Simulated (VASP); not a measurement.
# BaOsO3 (Pm-3m) in VASP: single point with PBEsol

Aim: the single point of BaOsO3 with PBEsol.

Everything below comes from runs of VASP 6.6.1. Logs are shortened: lines on timing, memory, paths and dates and some standing lists are left out, and cuts for length are marked.

## 1. Starting point

It takes space group Pm-3m (No. 221, cubic). Conventional cell: a = 4.064 Å, b = 4.064 Å, c = 4.064 Å, α = 90.00°, β = 90.00°, γ = 90.00°. Ba (site symmetry m-3m) is surrounded by 12 O at 2.87 Å. Around Os (site symmetry m-3m) lie 6 O at 2.03 Å. Around O (site symmetry 4/mmm) lie 2 Os at 2.03 Å.

The cell comes from a database or a generator and needn't be the stable form of this composition.

## 2. Single point, PBEsol

Contents of INCAR:

```
  ALGO = Normal
  EDIFF = 1E-6
  ENCUT = 520
  GGA = PS
  ISIF = 2
  ISMEAR = 1
  LASPH = True
  LCHARG = False
  LREAL = False
  LWAVE = False
  NBANDS = 26
  NELM = 60
  PREC = Accurate
  SIGMA = 0.05
```

Contents of KPOINTS:

```
k-points
0
Gamma
  6 6 6
```

Contents of POSCAR:

```
BaOsO3
1.0
    4.0642300000      0.0000000000      0.0000000000
    0.0000000000      4.0642300000      0.0000000000
    0.0000000000      0.0000000000      4.0642300000
Ba Os O
1 1 3
Direct
    0.0000000000      0.0000000000      0.0000000000
    0.5000000000      0.5000000000      0.5000000000
    0.0000000000      0.5000000000      0.5000000000
    0.5000000000      0.0000000000      0.5000000000
    0.5000000000      0.5000000000      0.0000000000
```

Potentials or basis: VASP PAW PBE potentials, release 64 (Ba_sv, Os, O).

Run with:

```bash
cat potpaw_PBE.64/Ba_sv/POTCAR potpaw_PBE.64/Os/POTCAR potpaw_PBE.64/O/POTCAR > POTCAR
mpirun -np 1 vasp_std > vasp.out
```

OUTCAR:

```text
EDIFF = 1E-6
   ENCUT = 520
   GGA = PS
   ISIF = 2
   ISMEAR = 1
   LASPH = True
   LREAL = False
   NELM = 60
   PREC = Accurate

 ion  position               nearest neighbor table
   1  0.000  0.000  0.000-   3 2.87   4 2.87   5 2.87   3 2.87   4 2.87   3 2.87   5 2.87   3 2.87
                             4 2.87   5 2.87   4 2.87   5 2.87   2 3.52   2 3.52   2 3.52   2 3.52
   2  0.500  0.500  0.500-   3 2.03   4 2.03   5 2.03   5 2.03   4 2.03   3 2.03   1 3.52   1 3.52
                             1 3.52   1 3.52   1 3.52   1 3.52   1 3.52   1 3.52
   3  0.000  0.500  0.500-   2 2.03   2 2.03   1 2.87   1 2.87   1 2.87   1 2.87
   4  0.500  0.000  0.500-   2 2.03   2 2.03   1 2.87   1 2.87   1 2.87   1 2.87
   5  0.500  0.500  0.000-   2 2.03   2 2.03   1 2.87   1 2.87   1 2.87   1 2.87

  LATTYP: Found a simple cubic cell.
 ALAT       =     4.0642300000

  Lattice vectors:

 A1 = (   4.0642300000,   0.0000000000,   0.0000000000)
 A2 = (   0.0000000000,   4.0642300000,   0.0000000000)
 A3 = (   0.0000000000,   0.0000000000,   4.0642300000)

Analysis of symmetry for initial positions (statically):
=====================================================================
 Subroutine PRICEL returns:
 Original cell was already a primitive cell.

 Routine SETGRP: Setting up the symmetry group for a
 simple cubic supercell.

 Subroutine GETGRP returns: Found 48 space group operations
 (whereof 48 operations were pure point group operations)
 out of a pool of 48 trial point group operations.

The static configuration has the point symmetry O_h .

Analysis of symmetry for dynamics (positions and initial velocities):
=====================================================================
 Subroutine PRICEL returns:
 Original cell was already a primitive cell.

 Routine SETGRP: Setting up the symmetry group for a
 simple cubic supercell.

 Subroutine GETGRP returns: Found 48 space group operations
 (whereof 48 operations were pure point group operations)
 out of a pool of 48 trial point group operations.

The dynamic configuration has the point symmetry O_h .

 Subroutine INISYM returns: Found 48 space group operations
 (whereof 48 operations are pure point group operations),
 and found     1 'primitive' translations

----------------------------------------------------------------------------------------

                                     Primitive cell

  volume of cell :      67.1328

  direct lattice vectors                    reciprocal lattice vectors
     4.064230000  0.000000000  0.000000000     0.246049067  0.000000000  0.000000000
     0.000000000  4.064230000  0.000000000     0.000000000  0.246049067  0.000000000
     0.000000000  0.000000000  4.064230000     0.000000000  0.000000000  0.246049067

  length of vectors
     4.064230000  4.064230000  4.064230000     0.246049067  0.246049067  0.246049067

  position of ions in fractional coordinates (direct lattice)
     0.000000000  0.000000000  0.000000000
     0.500000000  0.500000000  0.500000000
     0.000000000  0.500000000  0.500000000
     0.500000000  0.000000000  0.500000000
     0.500000000  0.500000000  0.000000000

  ion indices of the primitive-cell ions
   primitive index   ion index
                 1           1
                 2           2
                 3           3
                 4           4
                 5           5

----------------------------------------------------------------------------------------

 KPOINTS: k-points

Automatic generation of k-mesh.
 Grid dimensions read from file:
 generate k-points for:    6    6    6

 Generating k-lattice:

  Cartesian coordinates                     Fractional coordinates (reciprocal lattice)
     0.041008178  0.000000000  0.000000000     0.166666667  0.000000000  0.000000000
     0.000000000  0.041008178  0.000000000     0.000000000  0.166666667  0.000000000
     0.000000000  0.000000000  0.041008178     0.000000000  0.000000000  0.166666667

  Length of vectors
     0.041008178  0.041008178  0.041008178

  Shift w.r.t. Gamma in fractional coordinates (k-lattice)
     0.000000000  0.000000000  0.000000000

 Subroutine IBZKPT returns following result:
 ===========================================

 Found     20 irreducible k-points:

 Following reciprocal coordinates:
            Coordinates               Weight
  0.000000  0.000000  0.000000      1.000000
  0.166667  0.000000  0.000000      6.000000
  0.333333  0.000000  0.000000      6.000000
  0.500000  0.000000  0.000000      3.000000
  0.166667  0.166667  0.000000     12.000000
  0.333333  0.166667  0.000000     24.000000
[... 12 lines left out ...]
  0.500000  0.500000  0.333333      6.000000
  0.500000  0.500000  0.500000      1.000000
   k-points           NKPTS =     20   k-points in BZ     NKDIM =     20   number of bands    NBANDS=     26
   number of dos      NEDOS =    301   number of ions     NIONS =      5
   total plane-waves  NPLWV =  27000
   dimension x,y,z NGX =    30 NGY =   30 NGZ =   30
   dimension x,y,z NGXF=    60 NGYF=   60 NGZF=   60
   ions per type =               1   1   3
   NGX,Y,Z   is equivalent  to a cutoff of  12.27, 12.27, 12.27 a.u.
   NGXF,Y,Z  is equivalent  to a cutoff of  24.54, 24.54, 24.54 a.u.
 SYSTEM =  unknown system
   PREC   = accura    normal or accurate (medium, high low for compatibility)
   ISTART =      0    job   : 0-new  1-cont  2-samecut
   ICHARG =      2    charge: 1-file 2-atom 10-const
   ISPIN  =      1    spin polarized calculation?
   LNONCOLLINEAR =      F non collinear calculations
   LSORBIT =      F    spin-orbit coupling
   LASPH  =      T    aspherical Exc in radial PAW
   ENCUT  =  520.0 eV  38.22 Ry    6.18 a.u.   7.56  7.56  7.56*2*pi/ulx,y,z
   NELM   =     60;   NELMIN=  2; NELMDL= -5     # of ELM steps
   EDIFF  = 0.1E-05   stopping-criterion for ELM
   LREAL  =      F    real-space projection
   EDIFFG = 0.1E-04   stopping-criterion for IOM
   NSW    =      0    number of steps for IOM
   IBRION =     -1    ionic relax: 0-MD 1-quasi-New 2-CG
   NFREE  =      0    steps in history (QN), initial steepest desc. (CG)
   ISIF   =      2    stress and relaxation
   ISYM   =      2    0-nonsym 1-usesym 2-fastsym
   POTIM  = 0.5000    time-step for ionic-motion
   TEBEG  =    0.0;   TEEND  =   0.0 temperature during run
   PSTRESS=    0.0 pullay stress
   NELECT =      36.0000    total number of electrons
   NUPDOWN=      -1.0000    fix difference up-down
   EMIN   =  10.00;   EMAX   =-10.00  energy-range for DOS
   EFERMI =   0.00;   METHOD = LEGACY
   ISMEAR =     1;   SIGMA  =   0.05  broadening in eV -4-tet -1-fermi 0-gaus
   EFERMI_NEDOS =   21; number of points for ismear=-14 and -15
   IALGO  =     38    algorithm
   IMIX   =      4    mixing-type and parameters
     AMIX     =   0.40;   BMIX     =  1.00
     AMIX_MAG =   1.60;   BMIX_MAG =  1.00
  volume/ion in A,a.u.               =      13.43        90.61
  Fermi-wavevector in a.u.,A,eV,Ry     =   1.330038  2.513407 24.068721  1.769001
  Thomas-Fermi vector in A             =   2.459155
   LORBIT       =      0    0 simple, 1 ext, 2 COOP (PROOUT), +10 PAW based schemes
   GGA     = PS    functional components
   LHFCALC =     F    Hartree Fock is set to
   AEXX    =    0.0000 exact exchange contribution
   IVDW    =     0    specifies the selected vdW correction
   LEPSILON=     F    determine dielectric tensor
   LRPA    =     F    only Hartree local field effects (RPA)
 non-spin polarized calculation
 Methfessel and Paxton  Order N= 1 SIGMA  =   0.05
  energy-cutoff  :      520.00
  volume of cell :       67.13
 maximum number of plane-waves:      1856
   NGX = 15   NGY = 15   NGZ = 15

 number of electron      35.9999978 magnetization

 Free energy of the ion-electron system (eV)
  ---------------------------------------------------
  ext. energy  EPLUGINS =         0.00000000
  ---------------------------------------------------
  free energy    TOTEN  =       -38.44433335 eV

  energy without entropy =      -38.44327332  energy(sigma->0) =      -38.44398000

 E-fermi :   5.2828     XC(G=0): -11.5985

 val. band max:        5.2654745994   @ k =   0.5000   0.0000   0.0000
 cond. band min:       5.2945294775   @ k =   0.5000   0.1667   0.0000
 fundamental gap:      0.0290548781
 Fermi energy:         5.2827712569

 k-point     1 :       0.0000    0.0000    0.0000
  band No.  band energies     occupation
      1     -21.8518      2.00000
      2     -14.4636      2.00000
      3     -13.7367      2.00000
      4     -13.7367      2.00000
      5      -7.0282      2.00000
      6      -7.0282      2.00000
[... 18 lines left out ...]
     25      11.4694      0.00000
     26      11.4695      0.00000

 k-point     2 :       0.1667    0.0000    0.0000
  band No.  band energies     occupation
      1     -21.8267      2.00000
      2     -14.4583      2.00000
      3     -13.7292      2.00000
      4     -13.6822      2.00000
      5      -6.9947      2.00000
      6      -6.9947      2.00000
[... 18 lines left out ...]
     25      11.3220      0.00000
     26      11.6914      0.00000

 k-point     3 :       0.3333    0.0000    0.0000
  band No.  band energies     occupation
      1     -21.7755      2.00000
      2     -14.5276      2.00000
      3     -13.7140      2.00000
      4     -13.4628      2.00000
      5      -6.9257      2.00000
      6      -6.9257      2.00000
[... 456 lines left out ...]
 k-point    19 :       0.5000    0.5000    0.3333
  band No.  band energies     occupation
      1     -21.6377      2.00000
      2     -13.5545      2.00000
      3     -13.3974      2.00000
      4     -13.3974      2.00000
      5      -7.5672      2.00000
      6      -7.5672      2.00000
[... 18 lines left out ...]
     25      12.1771      0.00000
     26      13.1265      0.00000

 k-point    20 :       0.5000    0.5000    0.5000
  band No.  band energies     occupation
      1     -21.6233      2.00000
      2     -13.3610      2.00000
      3     -13.3610      2.00000
      4     -13.3610      2.00000
      5      -7.7172      2.00000
      6      -7.7172      2.00000
[... 18 lines left out ...]
     25      12.9866      0.00000
     26      12.9866      0.00000

------------------------ aborting loop because EDIFF is reached ----------------------------------------

  FORCE on cell =-STRESS in cart. coord.  units (eV):
  Direction    XX          YY          ZZ          XY          YZ          ZX
  --------------------------------------------------------------------------------------
  -------------------------------------------------------------------------------------
  Total       -3.2854033     -3.2854033     -3.2854033     -0.0000000      0.0000000     -0.0000000
  in kB      -78.4087334    -78.4087334    -78.4087334     -0.0000000      0.0000000     -0.0000000
  external PRESSURE =     -78.4087334 kB  Pullay stress =       0.0000000 kB

 VOLUME and BASIS-vectors are now :
 -----------------------------------------------------------------------------
  energy-cutoff  :      520.00
  volume of cell :       67.13
      direct lattice vectors                 reciprocal lattice vectors
     4.064230000  0.000000000  0.000000000     0.246049067  0.000000000  0.000000000
     0.000000000  4.064230000  0.000000000     0.000000000  0.246049067  0.000000000
     0.000000000  0.000000000  4.064230000     0.000000000  0.000000000  0.246049067

 POSITION                                       TOTAL-FORCE (eV/Angst)
 -----------------------------------------------------------------------------------
      0.00000      0.00000      0.00000         0.000000      0.000000      0.000000
      2.03212      2.03212      2.03212         0.000000      0.000000      0.000000
      0.00000      2.03212      2.03212         0.000000      0.000000      0.000000
      2.03212      0.00000      2.03212         0.000000      0.000000      0.000000
      2.03212      2.03212      0.00000         0.000000      0.000000      0.000000
 -----------------------------------------------------------------------------------
    total drift:                                0.000000      0.000000     -0.000000

  FREE ENERGIE OF THE ION-ELECTRON SYSTEM (eV)
  ---------------------------------------------------
  free  energy   TOTEN  =       -38.4443333460 eV

  energy  without entropy=      -38.4432733202  energy(sigma->0) =      -38.44398000
```

It took 14 s on 1 thread of Intel Xeon 6975P-C (Granite Rapids), shared host; peak memory 0.19 GiB.

What came out:

```yaml
Free_energy: -38.4443 eV
Pressure: -7.8 GPa
Band_gap_on_the_k_mesh: none (metal or under the smearing width)
```

Caveat: the PAW data sets were made with another functional, which shifts forces and pressure a little.
